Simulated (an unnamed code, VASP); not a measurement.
## Te2Mo: VASP beside the unnamed code

One calculation is typed for both programs; each brings its own data sets and cutoff. How far apart do they land? The cell comes out of the VASP series on this material, whose earlier steps may have relaxed, scaled or displaced it; both programs get it as it stands.

Calculated with the unnamed code; plane waves, with VASP 6.6.1 beside it; zone-centre phonons at LDA.

### Step 1. Starting point

It takes space group P-6m2 (No. 187, hexagonal). The conventional cell has a = 3.560 Å, b = 3.560 Å, c = 17.524 Å, α = 90.00°, β = 90.00°, γ = 120.00°. Nearest to Te lie 3 Mo at 2.71 Å. Mo has 6 Te at 2.71 Å nearest. Farther neighbours and most contacts between anions are not listed.

### Step 2. VASP: zone-centre phonons, LDA

Second derivatives magnify differences that forces hide, and they need a tight electronic threshold.

Lines of VASP's logs that name or quote its potential files are left out.

The input, INCAR:

```
SYSTEM = Te2Mo
PREC = Accurate
ENCUT = 400
EDIFF = 1E-08
NELM = 100
ISMEAR = 0
SIGMA = 0.02
LREAL = .FALSE.
ALGO = Normal
GGA = CA
NBANDS = 19
LORBIT = 11
LWAVE = .FALSE.
LCHARG = .FALSE.
KPAR = 4
IBRION = 8
LEPSILON = .TRUE.
```

The input, POSCAR:

```
Te2Mo
1.0
    3.5602327790      0.0000000000      0.0000000000
   -1.7801163900      3.0832520300      0.0000000000
    0.0000000000      0.0000000000     17.5240580000
Te Mo
2 1
Direct
    0.3333333330      0.6666666670      0.8993648990
    0.3333333330      0.6666666670      0.1006351010
    0.0000000000      0.0000000000      0.0000000000
```

The input, KPOINTS:

```
Automatic mesh
0
Gamma
12 12 4
0 0 0
```

PAW data sets: Te and Mo_sv (LDA family, release 64).

Command:

```console
$ mpirun -np 4 vasp_std
```

Numbers of over 12 decimals in the logs are rounded to 6 here.

Log:

```text
[banner, memory and clock lines left out]
running    4 mpi-ranks, on    1 nodes
 distrk:  each k-point on    1 cores,    4 groups
 distr:  one band on    1 cores,    1 groups

 POSCAR found type information on POSCAR TeMo
 POSCAR found :  2 types and       3 ions
 LDA part: xc-table for (Slater(with rela. corr.)+CA(PZ))
 , standard interpolation
 POSCAR, INCAR and KPOINTS ok, starting setup
 FFT: planning ... GRIDC
 FFT: planning ... GRID_SOFT
 FFT: planning ... GRID
 WAVECAR not read
 entering main loop
       N       E                     dE             d eps       ncg     rms          rms(c)
DAV:   1     0.117848210250E+03    0.11785E+03   -0.10388E+04  2974   0.902E+02
DAV:   2    -0.138036894749E+02   -0.13165E+03   -0.12878E+03  2889   0.214E+02
DAV:   3    -0.209623436604E+02   -0.71587E+01   -0.70819E+01  2849   0.429E+01
DAV:   4    -0.211455420165E+02   -0.18320E+00   -0.18303E+00  3166   0.686E+00
DAV:   5    -0.211472190492E+02   -0.16770E-02   -0.16770E-02  2849   0.709E-01    0.156E+01
DAV:   6    -0.207079600026E+02    0.43926E+00   -0.47023E+00  2327   0.132E+01    0.615E+00
DAV:   7    -0.206372972913E+02    0.70663E-01   -0.40797E+00  2412   0.107E+01    0.460E+00
DAV:   8    -0.204238749616E+02    0.21342E+00   -0.98270E-01  2433   0.565E+00    0.126E+00
DAV:   9    -0.204236804304E+02    0.19453E-03   -0.73785E-02  2676   0.149E+00    0.687E-01
DAV:  10    -0.204200879830E+02    0.35924E-02   -0.20473E-02  2431   0.925E-01    0.133E-01
DAV:  11    -0.204202608490E+02   -0.17287E-03   -0.74641E-04  2599   0.172E-01    0.760E-02
DAV:  12    -0.204204260340E+02   -0.16518E-03   -0.78771E-05  2545   0.466E-02    0.616E-02
DAV:  13    -0.204205981684E+02   -0.17213E-03   -0.45759E-04  2312   0.118E-01    0.555E-02
DAV:  14    -0.204206740703E+02   -0.75902E-04   -0.22859E-05  2598   0.227E-02    0.368E-02
DAV:  15    -0.204207547077E+02   -0.80637E-04   -0.54092E-05  2265   0.348E-02    0.553E-03
DAV:  16    -0.204207993281E+02   -0.44620E-04   -0.62528E-06  2583   0.785E-03    0.284E-03
DAV:  17    -0.204208586258E+02   -0.59298E-04   -0.39084E-06  2470   0.484E-03    0.437E-03
DAV:  18    -0.204209012049E+02   -0.42579E-04   -0.20761E-06  2493   0.383E-03    0.273E-03
DAV:  19    -0.204209094552E+02   -0.82503E-05   -0.27537E-07  2566   0.247E-03    0.359E-04
DAV:  20    -0.204209137470E+02   -0.42918E-05   -0.19029E-07  2292   0.134E-03    0.106E-03
DAV:  21    -0.204209143444E+02   -0.59740E-06   -0.17493E-08  2205   0.443E-04    0.402E-04
DAV:  22    -0.204209144326E+02   -0.88173E-07   -0.33716E-09  1796   0.310E-04    0.125E-04
DAV:  23    -0.204209144622E+02   -0.29603E-07   -0.11539E-09  1773   0.132E-04    0.352E-05
DAV:  24    -0.204209144636E+02   -0.13888E-08   -0.36745E-11  1439   0.405E-05
   1 F= -.20420914E+02 E0= -.20420914E+02  d E =-.604942E-98
 Linear response reoptimize wavefunctions to high precision
DAV:   1    -0.204209144637E+02   -0.15098E-09    0.54653E-13  1481   0.177E-05
DAV:   2    -0.204209144637E+02    0.10914E-10    0.15319E-11  1401   0.825E-06
 Linear response G [H, r] |phi>, progress :
  Direction:   1
       N       E                     dE             d eps       ncg     rms
RMM:   1    -0.144230494981E+03   -0.14423E+03   -0.11977E+01  3991   0.244E+02
RMM:   2    -0.136391921763E+03    0.78386E+01   -0.48023E+01  3521   0.379E+01
RMM:   3    -0.136839439715E+03   -0.44752E+00   -0.33970E+00  4033   0.974E+00
RMM:   4    -0.136860958854E+03   -0.21519E-01   -0.43079E-01  4287   0.266E+00
RMM:   5    -0.136859542543E+03    0.14163E-02   -0.26095E-02  4445   0.794E-01
RMM:   6    -0.136859677939E+03   -0.13540E-03   -0.45318E-03  4574   0.274E-01
RMM:   7    -0.136859657544E+03    0.20394E-04   -0.19349E-04  4545   0.541E-02
RMM:   8    -0.136859661555E+03   -0.40101E-05   -0.15046E-05  4541   0.194E-02
RMM:   9    -0.136859659855E+03    0.16999E-05   -0.94093E-05  4496   0.890E-03
RMM:  10    -0.136859659985E+03   -0.13035E-06   -0.65301E-05  4170   0.465E-03
RMM:  11    -0.136859659817E+03    0.16831E-06   -0.14292E-04  4056   0.384E-03
RMM:  12    -0.136859659781E+03    0.35437E-07   -0.41109E-05  3601   0.357E-03
RMM:  13    -0.136859659856E+03   -0.74439E-07   -0.17890E-05  3021   0.350E-03
RMM:  14    -0.136859659950E+03   -0.93894E-07   -0.51505E-05  2626   0.349E-03
RMM:  15    -0.136859659999E+03   -0.48982E-07   -0.80800E-05  2339   0.348E-03
 Linear response G [H, r] |phi>, progress :
  Direction:   2
       N       E                     dE             d eps       ncg     rms
RMM:   1    -0.147478492504E+03   -0.14748E+03   -0.10805E+02  4054   0.243E+02
RMM:   2    -0.144534418276E+03    0.29441E+01   -0.52359E+01  3484   0.375E+01
RMM:   3    -0.144937738858E+03   -0.40332E+00   -0.37192E+00  4022   0.965E+00
RMM:   4    -0.144956934689E+03   -0.19196E-01   -0.34660E-01  4254   0.242E+00
RMM:   5    -0.144956380000E+03    0.55469E-03   -0.20232E-02  4392   0.714E-01
RMM:   6    -0.144956613682E+03   -0.23368E-03   -0.39825E-03  4543   0.250E-01
[...]
Linear response to external field, progress :
  Direction:   3
       N       E                     dE             d eps       ncg     rms          rms(c)
RMM:   1    -0.173370585453E+01   -0.17337E+01   -0.71337E+00  5827   0.670E+00
RMM:   2    -0.182419448886E+01   -0.90489E-01   -0.65535E-02  4432   0.118E+00    0.422E+00
[...]
RMM:  12    -0.389849936899E-01    0.11505E-07   -0.18079E-08 22685   0.620E-05    0.181E-06
RMM:  13    -0.389850065118E-01   -0.12822E-07   -0.26227E-09 18126   0.574E-05    0.794E-07
RMM:  14    -0.389849927852E-01    0.13727E-07   -0.34417E-09 14257   0.567E-05    0.302E-07
RMM:  15    -0.389849960790E-01   -0.32938E-08   -0.87042E-09 12049   0.566E-05    0.175E-07
 first order change of Fermi-energy   0.26448E-04
 force on displaced ion       1 direction 1 :  -6.885   0.000  -0.000
 Born effective charge ion    1 direction 1 :   1.634   0.000  -0.000
 Linear response progress:
  Degree of freedom:   2/  4
       N       E                     dE             d eps       ncg     rms          rms(c)
RMM:   1    -0.870129077301E-01   -0.87013E-01    0.20470E-02  6443   0.111E+00
RMM:   2    -0.823214840084E-01    0.46914E-02   -0.58848E-03  4433   0.353E-01    0.189E-01
RMM:   3    -0.821806913601E-01    0.14079E-03   -0.93959E-04  4100   0.171E-01    0.170E-01
RMM:   4    -0.821162236564E-01    0.64468E-04   -0.16159E-04  4084   0.770E-02    0.112E-01
RMM:   5    -0.821188832051E-01   -0.26595E-05   -0.79716E-05  4063   0.555E-02    0.963E-02
RMM:   6    -0.820863043150E-01    0.32579E-04   -0.62205E-05  4071   0.504E-02    0.780E-03
RMM:   7    -0.820872444549E-01   -0.94014E-06   -0.54609E-06  4749   0.122E-02    0.680E-03
RMM:   8    -0.820860481901E-01    0.11963E-05   -0.58939E-07  4509   0.323E-03    0.117E-02
RMM:   9    -0.820913976772E-01   -0.53495E-05   -0.17865E-06  4272   0.506E-03    0.418E-03
RMM:  10    -0.820916132455E-01   -0.21557E-06   -0.49370E-07  4353   0.113E-03    0.328E-03
RMM:  11    -0.820929193549E-01   -0.13061E-05   -0.51515E-08  4194   0.622E-04    0.188E-03
RMM:  12    -0.820964747069E-01   -0.35554E-05   -0.17637E-07  4500   0.840E-04    0.137E-03
RMM:  13    -0.820971028086E-01   -0.62810E-06   -0.20054E-07  4582   0.406E-04    0.766E-04
RMM:  14    -0.820977488120E-01   -0.64600E-06   -0.12491E-07  4812   0.446E-04    0.485E-04
RMM:  15    -0.820978379607E-01   -0.89149E-07   -0.19003E-07  4660   0.228E-04    0.282E-04
RMM:  16    -0.820979664785E-01   -0.12852E-06   -0.11088E-07  5192   0.292E-04    0.580E-05
RMM:  17    -0.820979558376E-01    0.10641E-07   -0.96692E-08  4948   0.151E-04    0.851E-05
RMM:  18    -0.820979856272E-01   -0.29790E-07   -0.14679E-08  4863   0.119E-04    0.574E-05
RMM:  19    -0.820979848959E-01    0.73130E-09    0.38500E-08  4844   0.101E-04    0.283E-05
 first order change of Fermi-energy   0.15760E+02
 force on displaced ion       1 direction 3 :   0.000   0.000 -12.827
 Born effective charge ion    1 direction 3 :   0.000   0.000   0.138
 Linear response progress:
  Degree of freedom:   3/  4
       N       E                     dE             d eps       ncg     rms          rms(c)
RMM:   1    -0.860041852542E+00   -0.86004E+00    0.33988E-01  9064   0.264E+01
RMM:   2    -0.685357308010E+00    0.17468E+00   -0.29285E-01 12192   0.375E+00    0.130E-01
RMM:   3    -0.690600969739E+00   -0.52437E-02   -0.19357E-02 15244   0.823E-01    0.685E-02
RMM:   4    -0.690199427223E+00    0.40154E-03   -0.44861E-04 18077   0.144E-01    0.320E-02
RMM:   5    -0.690067129800E+00    0.13230E-03   -0.37019E-05 17801   0.365E-02    0.464E-03
RMM:   6    -0.690098108342E+00   -0.30979E-04   -0.43748E-06 18434   0.117E-02    0.145E-03
RMM:   7    -0.690113461702E+00   -0.15353E-04    0.38528E-06 18583   0.477E-03    0.813E-04
RMM:   8    -0.690119532980E+00   -0.60713E-05    0.14977E-06 17429   0.223E-03    0.413E-04
RMM:   9    -0.690122486342E+00   -0.29534E-05    0.90987E-07 18251   0.114E-03    0.517E-05
RMM:  10    -0.690122039813E+00    0.44653E-06    0.93639E-07 19152   0.579E-04    0.323E-05
RMM:  11    -0.690122443666E+00   -0.40385E-06    0.46774E-07 18207   0.357E-04    0.185E-05
RMM:  12    -0.690122930377E+00   -0.48671E-06    0.22743E-07 17573   0.264E-04    0.518E-06
RMM:  13    -0.690122822771E+00    0.10761E-06    0.11603E-07 18100   0.190E-04    0.506E-06
RMM:  14    -0.690122875345E+00   -0.52575E-07    0.60852E-08 18259   0.158E-04    0.342E-06
RMM:  15    -0.690122906713E+00   -0.31368E-07    0.36828E-08 19336   0.139E-04    0.255E-06
RMM:  16    -0.690122959809E+00   -0.53096E-07   -0.81026E-09 18086   0.130E-04    0.185E-06
RMM:  17    -0.690122952270E+00    0.75392E-08   -0.62210E-10 14909   0.123E-04    0.247E-06
 first order change of Fermi-energy   0.29428E-02
 force on displaced ion       3 direction 1 : -14.359  -0.001   0.000
 Born effective charge ion    3 direction 1 :  -3.270   0.001   0.000
 Linear response progress:
  Degree of freedom:   4/  4
       N       E                     dE             d eps       ncg     rms          rms(c)
RMM:   1    -0.991283777129E+00   -0.99128E+00    0.76540E-01  2965   0.268E+01
RMM:   2    -0.818477987154E+00    0.17281E+00   -0.29622E-01  3776   0.344E+00    0.146E-01
RMM:   3    -0.823574425533E+00   -0.50964E-02   -0.20253E-02  4267   0.769E-01    0.834E-02
RMM:   4    -0.822998232717E+00    0.57619E-03   -0.34393E-04  4842   0.129E-01    0.503E-02
RMM:   5    -0.822561540098E+00    0.43669E-03   -0.25750E-05  5031   0.406E-02    0.787E-03
RMM:   6    -0.822622459326E+00   -0.60919E-04   -0.10647E-05  4989   0.124E-02    0.427E-03
RMM:   7    -0.822634211498E+00   -0.11752E-04    0.10034E-05  5061   0.416E-03    0.231E-03
RMM:   8    -0.822637762375E+00   -0.35509E-05    0.32385E-06  4824   0.189E-03    0.925E-04
RMM:   9    -0.822636652994E+00    0.11094E-05    0.89786E-07  4781   0.130E-03    0.443E-04
RMM:  10    -0.822637002092E+00   -0.34910E-06    0.89325E-08  4969   0.647E-04    0.162E-04
RMM:  11    -0.822638151854E+00   -0.11498E-05    0.90418E-08  4737   0.694E-04    0.262E-04
RMM:  12    -0.822637900423E+00    0.25143E-06   -0.56035E-07  5039   0.345E-04    0.634E-05
RMM:  13    -0.822637713142E+00    0.18728E-06    0.84723E-08  5169   0.278E-04    0.412E-05
RMM:  14    -0.822637540691E+00    0.17245E-06   -0.26222E-07  5148   0.284E-04    0.536E-05
RMM:  15    -0.822637586830E+00   -0.46139E-07    0.10816E-08  5298   0.180E-04    0.209E-05
RMM:  16    -0.822637657129E+00   -0.70299E-07   -0.86735E-08  4942   0.162E-04    0.108E-05
RMM:  17    -0.822637649742E+00    0.73871E-08   -0.79632E-09  5272   0.143E-04    0.266E-06
 first order change of Fermi-energy   0.16015E+02
 force on displaced ion       3 direction 3 :   0.000   0.000 -22.314
 Born effective charge ion    3 direction 3 :  -0.000   0.000  -0.278
 Born effective charges drift removed
 Linear response finished
```

[end of part 1 of 2]

[Lines on the potential files, build, host, timing and source positions are cut from VASP's logs without a mark.]

[Logs are printed without paths, hosts, clocks, repeated set-up lines and the standing remarks that a program may print on its own settings, such as how far it seeks lower states.]

[Hosts, paths, dates, database ids (printed as entryN), source tags and the programs' standing remarks are cut or masked in the printed files.]
